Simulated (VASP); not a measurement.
# YTe (Fm-3m) in VASP: single point with PBEsol

Aim: the single point of YTe with PBEsol.

Program: VASP 6.6.1. These are calculated values, not measurements. Logs are shortened: lines on timing, memory, paths and dates and some standing lists are left out, and cuts for length are marked.

**1. The crystal as given**

Symmetry: Fm-3m, No. 225, cubic system. Conventional cell: a = 6.095 Å, b = 6.095 Å, c = 6.095 Å, α = 90.00°, β = 90.00°, γ = 90.00°. Around Y (site symmetry m-3m) lie 6 Te at 3.05 Å. Te (site symmetry m-3m) is surrounded by 6 Y at 3.05 Å.

**2. Single point, PBEsol**

Input file INCAR:

```
PREC = Accurate ; ENCUT = 520
EDIFF = 1E-6 ; ISMEAR = 0
SIGMA = 0.1 ; LREAL = False
LASPH = True ; NELM = 100
ALGO = Normal ; ISIF = 2
LWAVE = False ; LCHARG = False
GGA = PS ; NBANDS = 16
```

Input file KPOINTS:

```
Automatic mesh
0
Gamma
  6 6 6
```

Input file POSCAR:

```
YTe
1.0
    0.0000000000      3.0475000000      3.0475000000
    3.0475000000      0.0000000000      3.0475000000
    3.0475000000      3.0475000000      0.0000000000
Y Te
1 1
Direct
    0.0000000000      0.0000000000      0.0000000000
    0.5000000000      0.5000000000      0.5000000000
```

Potentials or basis: VASP PAW PBE potentials, release 64 (Y_sv, Te).

Launch:

```console
> cat potpaw_PBE.64/Y_sv/POTCAR potpaw_PBE.64/Te/POTCAR > POTCAR
> mpirun -np 1 vasp_std > vasp.out
```

OUTCAR:

```text
PREC = Accurate
   ENCUT = 520
   EDIFF = 1E-6
   ISMEAR = 0
   LREAL = False
   LASPH = True
   NELM = 100
   ISIF = 2
   GGA = PS

 ion  position               nearest neighbor table
   1  0.000  0.000  0.000-   2 3.05   2 3.05   2 3.05   2 3.05   2 3.05   2 3.05
   2  0.500  0.500  0.500-   1 3.05   1 3.05   1 3.05   1 3.05   1 3.05   1 3.05

  LATTYP: Found a face centered cubic cell.
 ALAT       =     6.0950000000

  Lattice vectors:

 A1 = (   0.0000000000,   3.0475000000,   3.0475000000)
 A2 = (   3.0475000000,   0.0000000000,   3.0475000000)
 A3 = (   3.0475000000,   3.0475000000,   0.0000000000)

Analysis of symmetry for initial positions (statically):
=====================================================================
 Subroutine PRICEL returns:
 Original cell was already a primitive cell.

 Routine SETGRP: Setting up the symmetry group for a
 face centered cubic supercell.

 Subroutine GETGRP returns: Found 48 space group operations
 (whereof 48 operations were pure point group operations)
 out of a pool of 48 trial point group operations.

The static configuration has the point symmetry O_h .

Analysis of symmetry for dynamics (positions and initial velocities):
=====================================================================
 Subroutine PRICEL returns:
 Original cell was already a primitive cell.

 Routine SETGRP: Setting up the symmetry group for a
 face centered cubic supercell.

 Subroutine GETGRP returns: Found 48 space group operations
 (whereof 48 operations were pure point group operations)
 out of a pool of 48 trial point group operations.

The dynamic configuration has the point symmetry O_h .

 Subroutine INISYM returns: Found 48 space group operations
 (whereof 48 operations are pure point group operations),
 and found     1 'primitive' translations

----------------------------------------------------------------------------------------

                                     Primitive cell

  volume of cell :      56.6058

  direct lattice vectors                    reciprocal lattice vectors
     0.000000000  3.047500000  3.047500000    -0.164068909  0.164068909  0.164068909
     3.047500000  0.000000000  3.047500000     0.164068909 -0.164068909  0.164068909
     3.047500000  3.047500000  0.000000000     0.164068909  0.164068909 -0.164068909

  length of vectors
     4.309815831  4.309815831  4.309815831     0.284175686  0.284175686  0.284175686

[... 64 lines left out ...]
   ICHARG =      2    charge: 1-file 2-atom 10-const
   ISPIN  =      1    spin polarized calculation?
   LNONCOLLINEAR =      F non collinear calculations
   LSORBIT =      F    spin-orbit coupling
   LASPH  =      T    aspherical Exc in radial PAW
   ENCUT  =  520.0 eV  38.22 Ry    6.18 a.u.   8.01  8.01  8.01*2*pi/ulx,y,z
   NELM   =    100;   NELMIN=  2; NELMDL= -5     # of ELM steps
   EDIFF  = 0.1E-05   stopping-criterion for ELM
   LREAL  =      F    real-space projection
[... 7 lines left out ...]
   TEBEG  =    0.0;   TEEND  =   0.0 temperature during run
   PSTRESS=    0.0 pullay stress
   NELECT =      17.0000    total number of electrons
   NUPDOWN=      -1.0000    fix difference up-down
   EMIN   =  10.00;   EMAX   =-10.00  energy-range for DOS
   EFERMI =   0.00;   METHOD = LEGACY
   ISMEAR =     0;   SIGMA  =   0.10  broadening in eV -4-tet -1-fermi 0-gaus
   EFERMI_NEDOS =   21; number of points for ismear=-14 and -15
   IALGO  =     38    algorithm
   IMIX   =      4    mixing-type and parameters
     AMIX     =   0.40;   BMIX     =  1.00
     AMIX_MAG =   1.60;   BMIX_MAG =  1.00
  volume/ion in A,a.u.               =      28.30       191.00
  Fermi-wavevector in a.u.,A,eV,Ry     =   1.096320  2.071745 16.353088  1.201918
  Thomas-Fermi vector in A             =   2.232660
   LORBIT       =      0    0 simple, 1 ext, 2 COOP (PROOUT), +10 PAW based schemes
   GGA     = PS    functional components
   LHFCALC =     F    Hartree Fock is set to
   AEXX    =    0.0000 exact exchange contribution
   IVDW    =     0    specifies the selected vdW correction
   LEPSILON=     F    determine dielectric tensor
   LRPA    =     F    only Hartree local field effects (RPA)
 non-spin polarized calculation
 Gauss-broadening in eV      SIGMA  =   0.10
  energy-cutoff  :      520.00
  volume of cell :       56.61
 maximum number of plane-waves:      1536
   NGX = 17   NGY = 17   NGZ = 17

 number of electron      17.0000001 magnetization

 Free energy of the ion-electron system (eV)
  ---------------------------------------------------
  ext. energy  EPLUGINS =         0.00000000
  ---------------------------------------------------
  free energy    TOTEN  =       -13.09786333 eV

  energy without entropy =      -13.09343140  energy(sigma->0) =      -13.09564737

 E-fermi :   6.9094     XC(G=0): -10.0410

 val. band max:        6.8977089690   @ k =   0.1667   0.0000   0.0000
 cond. band min:       6.9993737454   @ k =   0.1667   0.0000   0.0000
 fundamental gap:      0.1016647764
 Fermi energy:         6.9094137555

 k-point     1 :       0.0000    0.0000    0.0000
  band No.  band energies     occupation
      1     -36.8083      2.00000
      2     -16.8254      2.00000
      3     -16.8254      2.00000
      4     -16.8254      2.00000
      5      -6.3743      2.00000
      6       4.7034      2.00000
[... 281 lines left out ...]
      3     -16.8847      2.00000
      4     -16.8722      2.00000
      5      -5.4043      2.00000
      6       1.9505      2.00000
[... 8 lines left out ...]
     15      13.7391      0.00000
     16      14.3431      0.00000

------------------------ aborting loop because EDIFF is reached ----------------------------------------

  FORCE on cell =-STRESS in cart. coord.  units (eV):
  Direction    XX          YY          ZZ          XY          YZ          ZX
  --------------------------------------------------------------------------------------
  -------------------------------------------------------------------------------------
  Total       -0.1545795     -0.1545795     -0.1545795     -0.0000000      0.0000000     -0.0000000
  in kB       -4.3752342     -4.3752342     -4.3752342     -0.0000000      0.0000000     -0.0000000
  external PRESSURE =      -4.3752342 kB  Pullay stress =       0.0000000 kB

 VOLUME and BASIS-vectors are now :
 -----------------------------------------------------------------------------
  energy-cutoff  :      520.00
  volume of cell :       56.61
      direct lattice vectors                 reciprocal lattice vectors
     0.000000000  3.047500000  3.047500000    -0.164068909  0.164068909  0.164068909
     3.047500000  0.000000000  3.047500000     0.164068909 -0.164068909  0.164068909
     3.047500000  3.047500000  0.000000000     0.164068909  0.164068909 -0.164068909

 POSITION                                       TOTAL-FORCE (eV/Angst)
 -----------------------------------------------------------------------------------
      0.00000      0.00000      0.00000         0.000000      0.000000      0.000000
      3.04750      3.04750      3.04750         0.000000      0.000000      0.000000
 -----------------------------------------------------------------------------------
    total drift:                                0.000000     -0.000000     -0.000000

  FREE ENERGIE OF THE ION-ELECTRON SYSTEM (eV)
  ---------------------------------------------------
  free  energy   TOTEN  =       -13.0978633333 eV

  energy  without entropy=      -13.0934313970  energy(sigma->0) =      -13.09564737
```

stdout:

```text
POSCAR found type information on POSCAR Y Te
 POSCAR found :  2 types and       2 ions
 scaLAPACK will be used
 -----------------------------------------------------------------------------
|                                                                             |
|                                                                             |
|     You enforced a specific xc type in the INCAR file but a different       |
|     I HOPE YOU KNOW WHAT YOU ARE DOING!                                     |
|                                                                             |
 -----------------------------------------------------------------------------

 LDA part: xc-table for (Slater+PW92), standard interpolation
 POSCAR, INCAR and KPOINTS ok, starting setup
 FFT: planning ... GRIDC
 FFT: planning ... GRID_SOFT
 FFT: planning ... GRID
 WAVECAR not read
 entering main loop
```

It took 17 s on 1 thread of Intel Xeon Platinum 8259CL at 2.50GHz (Skylake/Cascade Lake), shared host; peak memory 0.19 GiB.

What came out:

```yaml
Free_energy: -13.0979 eV
Pressure: -0.4 GPa
Band_gap_on_the_k_mesh: none (metal or under the smearing width)
```

Levels at points of the mesh, in eV from the Fermi level:
| k point | band 6 | band 7 | band 8 | band 9 | band 10 | band 11 | band 12 | band 13 |
| --- | --- | --- | --- | --- | --- | --- | --- | --- |
| (0.00, 0.00, 0.00) | -2.21 | -2.21 | -2.21 | -0.31 | -0.31 | -0.31 | 0.31 | 0.31 |
| (0.50, 0.00, 0.00) | -6.39 | -4.18 | -4.18 | 1.52 | 1.74 | 1.74 | 1.89 | 4.52 |
| (0.50, 0.50, 0.00) | -5.16 | -3.35 | -3.35 | -1.97 | 1.23 | 1.42 | 2.53 | 2.53 |

Caveat: the PAW data sets were made with another functional, which shifts forces and pressure a little. Spin-orbit coupling is left out, which matters for the levels of Te.
